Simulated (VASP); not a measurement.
# Ba2Hg (I4/mmm) in VASP: single point with PBEsol

Aim: the single point of Ba2Hg with PBEsol.

Everything below comes from runs of VASP 6.6.1. Logs are shortened: lines on timing, memory, paths and dates and some standing lists are left out, and cuts for length are marked.

## (1) The cell of the first run

It takes space group I4/mmm (No. 139, tetragonal). Conventional cell: a = 4.200 Å, b = 4.200 Å, c = 15.190 Å, α = 90.00°, β = 90.00°, γ = 90.00°. Ba (site symmetry 4mm) has 4 Hg at 3.57 Å and 5 Ba at 3.95 to 4.20 Å within 4.7 Å. Hg (site symmetry 4/mmm) has 8 Ba at 3.57 Å and 4 Hg at 4.20 Å within 4.7 Å.

## (2) Single point, PBEsol

File INCAR:

```
  PREC = Accurate
  ENCUT = 520
  EDIFF = 1E-6
  ISMEAR = 0
  SIGMA = 0.1
  LREAL = F
  LASPH = T
  NELM = 100
  ALGO = Normal
  ISIF = 2
  LWAVE = F
  LCHARG = T
  GGA = PS
  LELF = T
  LVHAR = T
  NBANDS = 23
```

File KPOINTS:

```
regular mesh
0
Gamma
  6 6 6
```

File POSCAR:

```
Ba2Hg
1.0
   -2.1000000000      2.1000000000      7.5950000000
    2.1000000000     -2.1000000000      7.5950000000
    2.1000000000      2.1000000000     -7.5950000000
Ba Hg
2 1
Direct
    0.3700000000      0.3700000000      0.0000000000
    0.6300000000      0.6300000000      0.0000000000
    0.0000000000      0.0000000000      0.0000000000
```

Potentials or basis: VASP PAW PBE potentials, release 64 (Ba_sv, Hg).

On the command line:

```sh
$ cat potpaw_PBE.64/Ba_sv/POTCAR potpaw_PBE.64/Hg/POTCAR > POTCAR
$ mpirun -np 1 vasp_std > vasp.out
```

OUTCAR:

```text
PREC = Accurate
   ENCUT = 520
   EDIFF = 1E-6
   ISMEAR = 0
   LREAL = F
   LASPH = T
   NELM = 100
   ISIF = 2
   GGA = PS

 ion  position               nearest neighbor table
   1  0.370  0.370  0.000-   3 3.57   3 3.57   3 3.57   3 3.57   2 3.95   2 4.70   2 4.70   2 4.70
                             2 4.70
   2  0.630  0.630  0.000-   3 3.57   3 3.57   3 3.57   3 3.57   1 3.95   1 4.70   1 4.70   1 4.70
                             1 4.70
   3  0.000  0.000  0.000-   2 3.57   2 3.57   2 3.57   1 3.57   2 3.57   1 3.57   1 3.57   1 3.57

  LATTYP: Found a body centered tetragonal cell.
 ALAT       =     4.2000000000
 C/A-ratio  =     3.6166666667

  Lattice vectors:

 A1 = (  -2.1000000000,   2.1000000000,   7.5950000000)
 A2 = (   2.1000000000,  -2.1000000000,   7.5950000000)
 A3 = (   2.1000000000,   2.1000000000,  -7.5950000000)

Analysis of symmetry for initial positions (statically):
=====================================================================
 Subroutine PRICEL returns:
 Original cell was already a primitive cell.

 Routine SETGRP: Setting up the symmetry group for a
 body centered tetragonal supercell.

 Subroutine GETGRP returns: Found 16 space group operations
 (whereof 16 operations were pure point group operations)
 out of a pool of 16 trial point group operations.

The static configuration has the point symmetry D_4h.

Analysis of symmetry for dynamics (positions and initial velocities):
=====================================================================
 Subroutine PRICEL returns:
 Original cell was already a primitive cell.

 Routine SETGRP: Setting up the symmetry group for a
 body centered tetragonal supercell.

 Subroutine GETGRP returns: Found 16 space group operations
 (whereof 16 operations were pure point group operations)
 out of a pool of 16 trial point group operations.

The dynamic configuration has the point symmetry D_4h.

 Subroutine INISYM returns: Found 16 space group operations
 (whereof 16 operations are pure point group operations),
 and found     1 'primitive' translations

----------------------------------------------------------------------------------------

                                     Primitive cell

  volume of cell :     133.9758

  direct lattice vectors                    reciprocal lattice vectors
    -2.100000000  2.100000000  7.595000000     0.000000000  0.238095238  0.065832785
     2.100000000 -2.100000000  7.595000000     0.238095238  0.000000000  0.065832785
     2.100000000  2.100000000 -7.595000000     0.238095238  0.238095238  0.000000000

  length of vectors
     8.155000000  8.155000000  8.155000000     0.247028942  0.247028942  0.336717515

  position of ions in fractional coordinates (direct lattice)
     0.370000000  0.370000000  0.000000000
     0.630000000  0.630000000  0.000000000
     0.000000000  0.000000000  0.000000000

  ion indices of the primitive-cell ions
   primitive index   ion index
                 1           1
                 2           2
                 3           3

----------------------------------------------------------------------------------------

 KPOINTS: regular mesh

Automatic generation of k-mesh.
 Grid dimensions read from file:
 generate k-points for:    6    6    6

 Generating k-lattice:

  Cartesian coordinates                     Fractional coordinates (reciprocal lattice)
     0.000000000  0.039682540  0.010972131     0.166666667 -0.000000000  0.000000000
     0.039682540  0.000000000  0.010972131    -0.000000000  0.166666667  0.000000000
     0.039682540  0.039682540  0.000000000     0.000000000  0.000000000  0.166666667

  Length of vectors
     0.041171490  0.041171490  0.056119586

  Shift w.r.t. Gamma in fractional coordinates (k-lattice)
     0.000000000  0.000000000  0.000000000

 Subroutine IBZKPT returns following result:
 ===========================================

 Found     30 irreducible k-points:

 Following reciprocal coordinates:
            Coordinates               Weight
  0.000000  0.000000  0.000000      1.000000
  0.166667  0.000000 -0.000000      8.000000
  0.333333  0.000000  0.000000      8.000000
  0.500000  0.000000  0.000000      4.000000
  0.166667  0.166667 -0.000000      8.000000
  0.333333  0.166667 -0.000000     16.000000
[... 16 lines left out ...]
 -0.333333 -0.333333  0.166667      8.000000
 -0.166667 -0.333333  0.166667      8.000000
 [... further k-points ...]
   k-points           NKPTS =     30   k-points in BZ     NKDIM =     30   number of bands    NBANDS=     23
   number of dos      NEDOS =    301   number of ions     NIONS =      3
   total plane-waves  NPLWV = 262144
   dimension x,y,z NGX =    64 NGY =   64 NGZ =   64
   dimension x,y,z NGXF=   128 NGYF=  128 NGZF=  128
   ions per type =               2   1
   NGX,Y,Z   is equivalent  to a cutoff of  13.05, 13.05, 13.05 a.u.
   NGXF,Y,Z  is equivalent  to a cutoff of  26.09, 26.09, 26.09 a.u.
 SYSTEM =  unknown system
   PREC   = accura    normal or accurate (medium, high low for compatibility)
   ISTART =      0    job   : 0-new  1-cont  2-samecut
   ICHARG =      2    charge: 1-file 2-atom 10-const
   ISPIN  =      1    spin polarized calculation?
   LNONCOLLINEAR =      F non collinear calculations
   LSORBIT =      F    spin-orbit coupling
   LASPH  =      T    aspherical Exc in radial PAW
   ENCUT  =  520.0 eV  38.22 Ry    6.18 a.u.  15.16 15.16 15.16*2*pi/ulx,y,z
   NELM   =    100;   NELMIN=  2; NELMDL= -5     # of ELM steps
   EDIFF  = 0.1E-05   stopping-criterion for ELM
   LREAL  =      F    real-space projection
   EDIFFG = 0.1E-04   stopping-criterion for IOM
   NSW    =      0    number of steps for IOM
   IBRION =     -1    ionic relax: 0-MD 1-quasi-New 2-CG
   NFREE  =      0    steps in history (QN), initial steepest desc. (CG)
   ISIF   =      2    stress and relaxation
   ISYM   =      2    0-nonsym 1-usesym 2-fastsym
   POTIM  = 0.5000    time-step for ionic-motion
   TEBEG  =    0.0;   TEEND  =   0.0 temperature during run
   PSTRESS=    0.0 pullay stress
   NELECT =      32.0000    total number of electrons
   NUPDOWN=      -1.0000    fix difference up-down
   EMIN   =  10.00;   EMAX   =-10.00  energy-range for DOS
   EFERMI =   0.00;   METHOD = LEGACY
   ISMEAR =     0;   SIGMA  =   0.10  broadening in eV -4-tet -1-fermi 0-gaus
   EFERMI_NEDOS =   21; number of points for ismear=-14 and -15
   IALGO  =     38    algorithm
   IMIX   =      4    mixing-type and parameters
     AMIX     =   0.40;   BMIX     =  1.00
     AMIX_MAG =   1.60;   BMIX_MAG =  1.00
  volume/ion in A,a.u.               =      44.66       301.37
  Fermi-wavevector in a.u.,A,eV,Ry     =   1.015740  1.919471 14.037518  1.031728
  Thomas-Fermi vector in A             =   2.149044
   LORBIT       =      0    0 simple, 1 ext, 2 COOP (PROOUT), +10 PAW based schemes
   GGA     = PS    functional components
   LHFCALC =     F    Hartree Fock is set to
   AEXX    =    0.0000 exact exchange contribution
   IVDW    =     0    specifies the selected vdW correction
   LEPSILON=     F    determine dielectric tensor
   LRPA    =     F    only Hartree local field effects (RPA)
 non-spin polarized calculation
 Gauss-broadening in eV      SIGMA  =   0.10
  energy-cutoff  :      520.00
  volume of cell :      133.98
 maximum number of plane-waves:      3626
 NGX is ok and might be reduce to    64
   NGX = 31   NGY = 31   NGZ = 31

 number of electron      32.0000000 magnetization

 Free energy of the ion-electron system (eV)
  ---------------------------------------------------
  ext. energy  EPLUGINS =         0.00000000
  ---------------------------------------------------
  free energy    TOTEN  =        -6.06907334 eV

  energy without entropy =       -6.05135307  energy(sigma->0) =       -6.06021320

 E-fermi :   2.0943     XC(G=0):  -8.4576

 val. band max:        2.0819493740   @ k =  -0.1667   0.3333   0.1667
 cond. band min:       2.1213390212   @ k =  -0.3333   0.1667  -0.0000
 fundamental gap:      0.0393896472
 Fermi energy:         2.0942975585

 k-point     1 :       0.0000    0.0000    0.0000
  band No.  band energies     occupation
      1     -26.5277      2.00000
      2     -26.4821      2.00000
      3     -12.0555      2.00000
      4     -11.4947      2.00000
      5     -11.4947      2.00000
      6     -11.4897      2.00000
[... 15 lines left out ...]
     22       5.3943      0.00000
     23       5.3943      0.00000

 k-point     2 :       0.1667    0.0000   -0.0000
  band No.  band energies     occupation
      1     -26.5185      2.00000
      2     -26.4763      2.00000
      3     -12.0160      2.00000
      4     -11.6314      2.00000
      5     -11.6023      2.00000
      6     -11.4908      2.00000
[... 15 lines left out ...]
     22       4.8872      0.00000
     23       5.3624      0.00000

 k-point     3 :       0.3333    0.0000    0.0000
  band No.  band energies     occupation
      1     -26.4995      2.00000
      2     -26.4652      2.00000
      3     -11.9426      2.00000
      4     -11.8864      2.00000
      5     -11.7965      2.00000
      6     -11.4979      2.00000
[... 15 lines left out ...]
     22       5.0539      0.00000
     23       5.8139      0.00000

 k-point     4 :       0.5000    0.0000    0.0000
  band No.  band energies     occupation
      1     -26.4897      2.00000
      2     -26.4599      2.00000
      3     -12.0066      2.00000
      4     -11.9531      2.00000
      5     -11.8358      2.00000
      6     -11.5138      2.00000
[... 15 lines left out ...]
     22       4.9521      0.00000
     23       5.7767      0.00000

 k-point     5 :       0.1667    0.1667   -0.0000
  band No.  band energies     occupation
      1     -26.5086      2.00000
      2     -26.4713      2.00000
      3     -11.9717      2.00000
      4     -11.6464      2.00000
      5     -11.6149      2.00000
      6     -11.5800      2.00000
[... 434 lines left out ...]
 k-point    22 :      -0.1667    0.5000    0.1667
  band No.  band energies     occupation
      1     -26.4961      2.00000
      2     -26.4687      2.00000
      3     -11.9409      2.00000
      4     -11.8650      2.00000
      5     -11.7808      2.00000
      6     -11.5398      2.00000
[... 15 lines left out ...]
     22       4.9289      0.00000
     23       5.5575      0.00000

 k-point    23 :      -0.3333   -0.3333    0.1667
  band No.  band energies     occupation
      1     -26.5036      2.00000
      2     -26.4765      2.00000
      3     -11.9192      2.00000
      4     -11.6553      2.00000
      5     -11.6293      2.00000
      6     -11.5787      2.00000
[... 15 lines left out ...]
     22       4.8068      0.00000
     23       5.3877      0.00000

 k-point    24 :      -0.1667   -0.3333    0.1667
  band No.  band energies     occupation
      1     -26.5142      2.00000
      2     -26.4807      2.00000
      3     -11.9688      2.00000
      4     -11.6519      2.00000
      5     -11.5841      2.00000
      6     -11.5272      2.00000
[... 15 lines left out ...]
     22       5.4204      0.00000
     23       5.5149      0.00000

 [... further k-points ...]
[... 5 lines left out ...]
  --------------------------------------------------------------------------------------
  -------------------------------------------------------------------------------------
  Total       -0.5804231     -0.5804231     -0.6778998      0.0000000      0.0000000     -0.0000000
  in kB       -6.9411095     -6.9411095     -8.1068045      0.0000000      0.0000000     -0.0000000
  external PRESSURE =      -7.3296745 kB  Pullay stress =       0.0000000 kB

 VOLUME and BASIS-vectors are now :
 -----------------------------------------------------------------------------
  energy-cutoff  :      520.00
  volume of cell :      133.98
      direct lattice vectors                 reciprocal lattice vectors
    -2.100000000  2.100000000  7.595000000     0.000000000  0.238095238  0.065832785
     2.100000000 -2.100000000  7.595000000     0.238095238  0.000000000  0.065832785
     2.100000000  2.100000000 -7.595000000     0.238095238  0.238095238  0.000000000

 POSITION                                       TOTAL-FORCE (eV/Angst)
 -----------------------------------------------------------------------------------
      0.00000      0.00000      5.62030         0.000000      0.000000      0.101677
      0.00000      0.00000      9.56970        -0.000000     -0.000000     -0.101677
      0.00000      0.00000      0.00000         0.000000      0.000000     -0.000000
 -----------------------------------------------------------------------------------
    total drift:                               -0.000000      0.000000     -0.000000

  FREE ENERGIE OF THE ION-ELECTRON SYSTEM (eV)
  ---------------------------------------------------
  free  energy   TOTEN  =        -6.0690733388 eV

  energy  without entropy=       -6.0513530683  energy(sigma->0) =       -6.06021320
```

It took 2.2 min on 1 thread of Intel Xeon Platinum 8488C (Sapphire Rapids), shared host; peak memory 0.57 GiB.

Results:

```yaml
Free_energy: -6.0691 eV
Pressure: -0.7 GPa
Largest_force: 0.102 eV/Å
Band_gap_on_the_k_mesh: zero (band 16 reaches 2.70 eV, above the bottom of band 17 at 1.43 eV)
```

Forces in eV/Å, atoms in the order of the input:
```
Ba   0.000  0.000  0.102
Ba   0.000  0.000 -0.102
Hg   0.000  0.000  0.000
```

Stress tensor (GPa, compression positive):
```
-0.69  0.00  0.00
 0.00 -0.69  0.00
 0.00  0.00 -0.81
```

Levels at points of the mesh, in eV from the Fermi level:
| k point | band 12 | band 13 | band 14 | band 15 | band 16 | band 17 | band 18 | band 19 | band 20 | band 21 |
| --- | --- | --- | --- | --- | --- | --- | --- | --- | --- | --- |
| (0.00, 0.00, 0.00) | -6.92 | -6.92 | -5.50 | -1.42 | -0.59 | 0.54 | 0.95 | 1.36 | 2.12 | 2.12 |
| (0.50, 0.00, 0.00) | -6.98 | -6.82 | -4.37 | -1.43 | -0.02 | 0.60 | 1.18 | 1.30 | 1.43 | 1.82 |
| (0.50, 0.50, 0.00) | -6.89 | -6.73 | -4.06 | -0.92 | -0.84 | -0.55 | 0.92 | 1.04 | 1.87 | 2.86 |
| (0.50, 0.50, 0.50) | -6.92 | -6.92 | -5.33 | -2.23 | 0.40 | 0.46 | 1.09 | 1.30 | 1.72 | 1.72 |

Caveat: the PAW data sets were made with another functional, which shifts forces and pressure a little; spin-orbit coupling is left out, which moves the levels of the heavy elements.
